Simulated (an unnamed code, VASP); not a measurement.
# TiO2 (Anatase): VASP beside the unnamed code, part 2 of 2

One calculation is typed for both programs; each brings its own data sets. How far apart do they land? Of the first pair: The structure shown is the start of the unnamed-code relaxation below; VASP solves that cell, so the two are compared at the walk's first step.

VASP 6.6.1 and the unnamed code.

So far: The structure; the unnamed code: relaxation, PBEsol; VASP: single point, PBEsol, start cell, pair 1.

## (3) VASP: single point, PBEsol, start cell, pair 1 (continued)

Level of this step: PBEsol, no spin polarisation; plane waves and PAW (O, Ti_sv) (VASP).

Numbers of over 12 decimals in the logs are rounded to 6 here.

Parts of OUTCAR (step 3):

```text
ion  position               nearest neighbor table
   1  0.219  0.219  0.000-   6 1.95   6 1.95   5 1.99
   2  0.969  0.469  0.500-   5 1.95   5 1.95   6 1.99
   3  0.531  0.031  0.500-   5 1.95   5 1.95   6 1.99
   4  0.781  0.781  0.000-   6 1.95   6 1.95   5 1.99
   5  0.000  0.000  0.000-   2 1.95   3 1.95   3 1.95   2 1.95   1 1.99   4 1.99
   6  0.750  0.250  0.500-   1 1.95   1 1.95   4 1.95   4 1.95   3 1.99   2 1.99

  LATTYP: Found a body centered tetragonal cell.
 ALAT       =     3.8506740000
 C/A-ratio  =     2.3545192348

 Subroutine GETGRP returns: Found 16 space group operations
 (whereof  8 operations were pure point group operations)

The static configuration has the point symmetry D_2d.
 The point group associated with its full space group is D_4h.

 Found    163 irreducible k-points:

   k-points           NKPTS =    163   k-points in BZ     NKDIM =    163   number of bands    NBANDS=     30

   dimension x,y,z NGX =    40 NGY =   40 NGZ =   40
   dimension x,y,z NGXF=    80 NGYF=   80 NGZF=   80

   ENCUT  =  520.0 eV  38.22 Ry    6.18 a.u.   9.83  9.83  9.83*2*pi/ulx,y,z

   NELECT =      48.0000    total number of electrons

 k-points in reciprocal lattice and weights: Automatic mesh
   0.00000000  0.00000000  0.00000000       0.001
   0.08333333  0.00000000 -0.00000000       0.005
   0.16666667  0.00000000  0.00000000       0.005
   0.25000000  0.00000000 -0.00000000       0.005
   0.33333333  0.00000000 -0.00000000       0.005
   0.41666667  0.00000000  0.00000000       0.005
   0.50000000  0.00000000 -0.00000000       0.002
   0.08333333  0.08333333 -0.00000000       0.005
   0.16666667  0.08333333 -0.00000000       0.009
[...]
-0.41666667 -0.41666667  0.41666667       0.001
   0.50000000  0.50000000  0.50000000       0.001

 average (electrostatic) potential at core
       1 -70.2326       2 -70.2325       3 -70.2326       4 -70.2326       5 -76.8941
       6 -76.8941

 E-fermi :   4.3933

 k-point     1 :       0.0000    0.0000    0.0000
  band No.  band energies     occupation
    ...
     20       2.7980      2.00000
     21       2.7980      2.00000
     22       2.8070      2.00000
     23       2.8470      2.00000
     24       2.8470      2.00000
     25       5.2430      0.00000
     26       6.1889      0.00000
     27       6.7239      0.00000
     28       6.7239      0.00000
     29       7.0214      0.00000
    ...

 k-point     2 :       0.0833    0.0000   -0.0000
  band No.  band energies     occupation
    ...
     20       2.5985      2.00000
     21       2.6591      2.00000
     22       2.7554      2.00000
     23       2.7996      2.00000
     24       2.8925      2.00000
     25       5.4288      0.00000
     26       6.2146      0.00000
     27       6.6007      0.00000
     28       6.7180      0.00000
     29       6.9579      0.00000
    ...

 k-point     3 :       0.1667    0.0000    0.0000
  band No.  band energies     occupation
    ...
     20       2.2166      2.00000
     21       2.3172      2.00000
     22       2.6663      2.00000
     23       2.7126      2.00000
     24       2.8795      2.00000
     25       5.8511      0.00000
     26       6.2828      0.00000
     27       6.4575      0.00000
     28       6.7101      0.00000
     29       6.9130      0.00000
    ...

  Total       -1.4220247     -1.4220247     -1.2721025      0.0000000     -0.0000000      0.0000000
  in kB      -33.8949663    -33.8949663    -30.3214642      0.0000000     -0.0000000      0.0000000
  external PRESSURE =     -32.7037989 kB  Pullay stress =       0.0000000 kB

  energy-cutoff  :      520.00
  volume of cell :       67.22
      direct lattice vectors                 reciprocal lattice vectors
    -1.925337000  1.925337000  4.533243000     0.000000000  0.259694796  0.110296315
     1.925337000 -1.925337000  4.533243000     0.259694796  0.000000000  0.110296315
     1.925337000  1.925337000 -4.533243000     0.259694796  0.259694796  0.000000000

 POSITION                                       TOTAL-FORCE (eV/Angst)
 -----------------------------------------------------------------------------------
      0.00000      0.00000      1.98887         0.000000      0.000000     -0.621569
      0.00000      1.92534      4.25549        -0.000000     -0.000000     -0.621569
     -0.00000      1.92534      0.27775         0.000000      0.000000      0.621569
      0.00000      0.00000      7.07762        -0.000000     -0.000000      0.621569
      0.00000      0.00000      0.00000         0.000000      0.000000      0.000000
      0.00000      1.92534      2.26662         0.000000      0.000000     -0.000000
 -----------------------------------------------------------------------------------
    total drift:                               -0.000000     -0.000000      0.000892

  FREE ENERGIE OF THE ION-ELECTRON SYSTEM (eV)
  ---------------------------------------------------
  free  energy   TOTEN  =       -56.0867260678 eV

  energy  without entropy=      -56.0867260678  energy(sigma->0) =      -56.08672607

 total charge
# of ion       s       p       d       tot
------------------------------------------
    1        1.568   3.471   0.000   5.039
    2        1.568   3.471   0.000   5.039
    3        1.568   3.471   0.000   5.039
    4        1.568   3.471   0.000   5.039
    5        2.223   6.302   1.757  10.282
    6        2.223   6.302   1.757  10.282
--------------------------------------------------
tot         10.716  26.490   3.513  40.719

[... 3 further parts left out ...]
```

This run has no spin polarisation, so a moment on Ti, if there is one, isn't seen.

## (4) Comparison

Known differences besides the potentials themselves: fixed occupations in the unnamed code, narrow Gaussian smearing in VASP; the cutoff is 420 eV in the unnamed code and 520 eV in VASP; the unnamed code makes its cores anew for this functional, VASP keeps those of its PBE data sets. Total energies have different zeros and are not compared.

Forces (eV/Å; atoms numbered as in POSCAR):

| atom | unnamed code x, y, z | VASP x, y, z |
| --- | --- | --- |
| O1 | 0.000, 0.000, -0.649 | 0.000, 0.000, -0.622 |
| O2 | 0.000, 0.000, -0.649 | 0.000, 0.000, -0.622 |
| O3 | 0.000, 0.000, 0.649 | 0.000, 0.000, 0.622 |
| O4 | 0.000, 0.000, 0.649 | 0.000, 0.000, 0.622 |
| Ti5 | 0.000, 0.000, 0.000 | 0.000, 0.000, 0.000 |
| Ti6 | 0.000, 0.000, 0.000 | 0.000, 0.000, 0.000 |

The forces differ by 13 meV/Å r.m.s., which is 4.5 % of the r.m.s. force of 0.293 eV/Å (both taken over all components).

## (5) the unnamed code: relaxation, PBEsol

This run makes the geometry at which the two programs are then compared.

The structure compared here is the end of the unnamed-code relaxation.

This is the run of step 2 again, met here at its other cell.

## (6) VASP: single point, PBEsol, cell relaxed in part, pair 2

The same cell, functional and mesh now go to VASP, with its own data sets.

Input file INCAR:

```
SYSTEM = TiO2
PREC = Accurate
ENCUT = 600
EDIFF = 1E-06
NELM = 120
ISMEAR = 0
SIGMA = 0.01
LREAL = .FALSE.
ALGO = Normal
GGA = PS
NBANDS = 30
LASPH = .TRUE.
LORBIT = 11
LWAVE = .FALSE.
LCHARG = .FALSE.
ISIF = 2
GGA_COMPAT = .FALSE.
EFERMI = MIDGAP
KPAR = 2
```

Input file POSCAR:

```
TiO2
1.0
   -1.8821831389      1.8821831389      4.7434979708
    1.8821831389     -1.8821831389      4.7434979708
    1.8821831389      1.8821831389     -4.7434979708
O Ti
4 2
Direct
    0.2083611531      0.2083611531      0.0000000000
    0.9583611531      0.4583611531      0.5000000000
    0.5416388469      0.0416388469      0.5000000000
    0.7916388469      0.7916388469      0.0000000000
    0.0000000000      0.0000000000      0.0000000000
    0.7500000000      0.2500000000      0.5000000000
```

Input file KPOINTS:

```
Automatic mesh
0
Gamma
12 12 12
0 0 0
```

Potentials, in the order of the species: O and Ti_sv (PBE family, release 64).

Run with:

```
> mpirun -np 2 vasp_std
```

What it wrote:

```text
[banner, memory and clock lines left out]
running    2 mpi-ranks, on    1 nodes
[...]
[... a notice as in an earlier step ...]

 LDA part: xc-table for (Slater+PW92), standard interpolation
 POSCAR, INCAR and KPOINTS ok, starting setup
[...]
entering main loop
       N       E                     dE             d eps       ncg     rms          rms(c)
DAV:   1     0.711383220938E+03    0.71138E+03   -0.26763E+04  9780   0.206E+03
DAV:   2     0.498208600897E+02   -0.66156E+03   -0.62911E+03 10456   0.579E+02
DAV:   3    -0.666868011209E+02   -0.11651E+03   -0.11378E+03 14594   0.215E+02
DAV:   4    -0.721419406560E+02   -0.54551E+01   -0.54475E+01 14028   0.479E+01
[...]
DAV:  14    -0.562189836614E+02    0.10612E-05   -0.10285E-04 13598   0.936E-02    0.147E-02
DAV:  15    -0.562189835586E+02    0.10284E-06   -0.17448E-05 12876   0.423E-02    0.627E-03
DAV:  16    -0.562189834679E+02    0.90670E-07   -0.69495E-07  5742   0.878E-03
   1 F= -.56218983E+02 E0= -.56218983E+02  d E =0.000000E+00
```

From OUTCAR (step 6):

```text
  Total        0.9551669      0.9551669      0.9945019      0.0000000      0.0000000      0.0000000
  in kB       22.7670824     22.7670824     23.7046613      0.0000000      0.0000000      0.0000000
  external PRESSURE =      23.0796087 kB  Pullay stress =       0.0000000 kB

 POSITION                                       TOTAL-FORCE (eV/Angst)
 -----------------------------------------------------------------------------------
      0.00000      0.00000      1.97672        -0.000000      0.000000      0.020851
      0.00000      1.88218      4.34847         0.000000     -0.000000      0.020851
     -0.00000      1.88218      0.39503         0.000000     -0.000000     -0.020851
      0.00000      0.00000      7.51027        -0.000000      0.000000     -0.020851
      0.00000      0.00000      0.00000         0.000000      0.000000      0.000000
      0.00000      1.88218      2.37175         0.000000      0.000000      0.000000
 -----------------------------------------------------------------------------------
    total drift:                               -0.000000      0.000000      0.000000

  FREE ENERGIE OF THE ION-ELECTRON SYSTEM (eV)
  ---------------------------------------------------
  free  energy   TOTEN  =       -56.2189834679 eV

  energy  without entropy=      -56.2189834679  energy(sigma->0) =      -56.21898347

[... 1 part as in an earlier step ...]

[... 2 further parts left out ...]
[key lines of the parts left out:]
E-fermi :   4.4525
```

The run ends at a pressure of 2.31 GPa, with forces up to 0.021 eV/Å.

## (7) Side by side

What differs besides the data sets and the points named for the pairs above, as far as they apply: the cutoff is 420 eV in the unnamed code and 600 eV in VASP; the unnamed code's pressure holds a Pulay correction, VASP's none. Total energies have different zeros and are not compared.

Both answers:

| quantity | unnamed code | VASP | difference |
| --- | --- | --- | --- |
| pressure (GPa) | 1.84 | 2.31 | -0.46 |
| gap on the k mesh (eV) | 2.102 | 2.076 | +0.027 |

The largest component of a force difference here is 21 meV/Å. A gap on the mesh is an upper bound, since the band edges may lie between its points.

## (8) Summary of results

| Quantity | Value |
| --- | --- |
| r.m.s. force difference (single point, PBEsol, start cell, pair 1) | 4.5 % of the r.m.s. force |
| difference in gap on the k mesh (single point, PBEsol, cell relaxed in part, pair 2) | 0.027 eV |
| r.m.s. force difference (single point, PBEsol, cell relaxed in part, pair 2) | 9.8 meV/Å |

In words: The r.m.s. force difference is 4.5 % of the r.m.s. force (single point, PBEsol, start cell, pair 1), beyond the 3 % picked in this series as the mark of a large difference. What causes the difference of the single point, PBEsol, start cell, pair 1 pair stays open here. How closely two codes agree says nothing of how well the functional describes the real material.

[Lines on the potential files, build, host, timing and source positions are cut from VASP's logs without a mark.]

[Logs are printed without paths, hosts, clocks, repeated set-up lines and the standing remarks that a program may print on its own settings, such as how far it seeks lower states.]

[Hosts, paths, dates, database ids (printed as entryN), source tags and the programs' standing remarks are cut or masked in the printed files.]

[VASP runs that did not converge can be left out without a line of their own.]
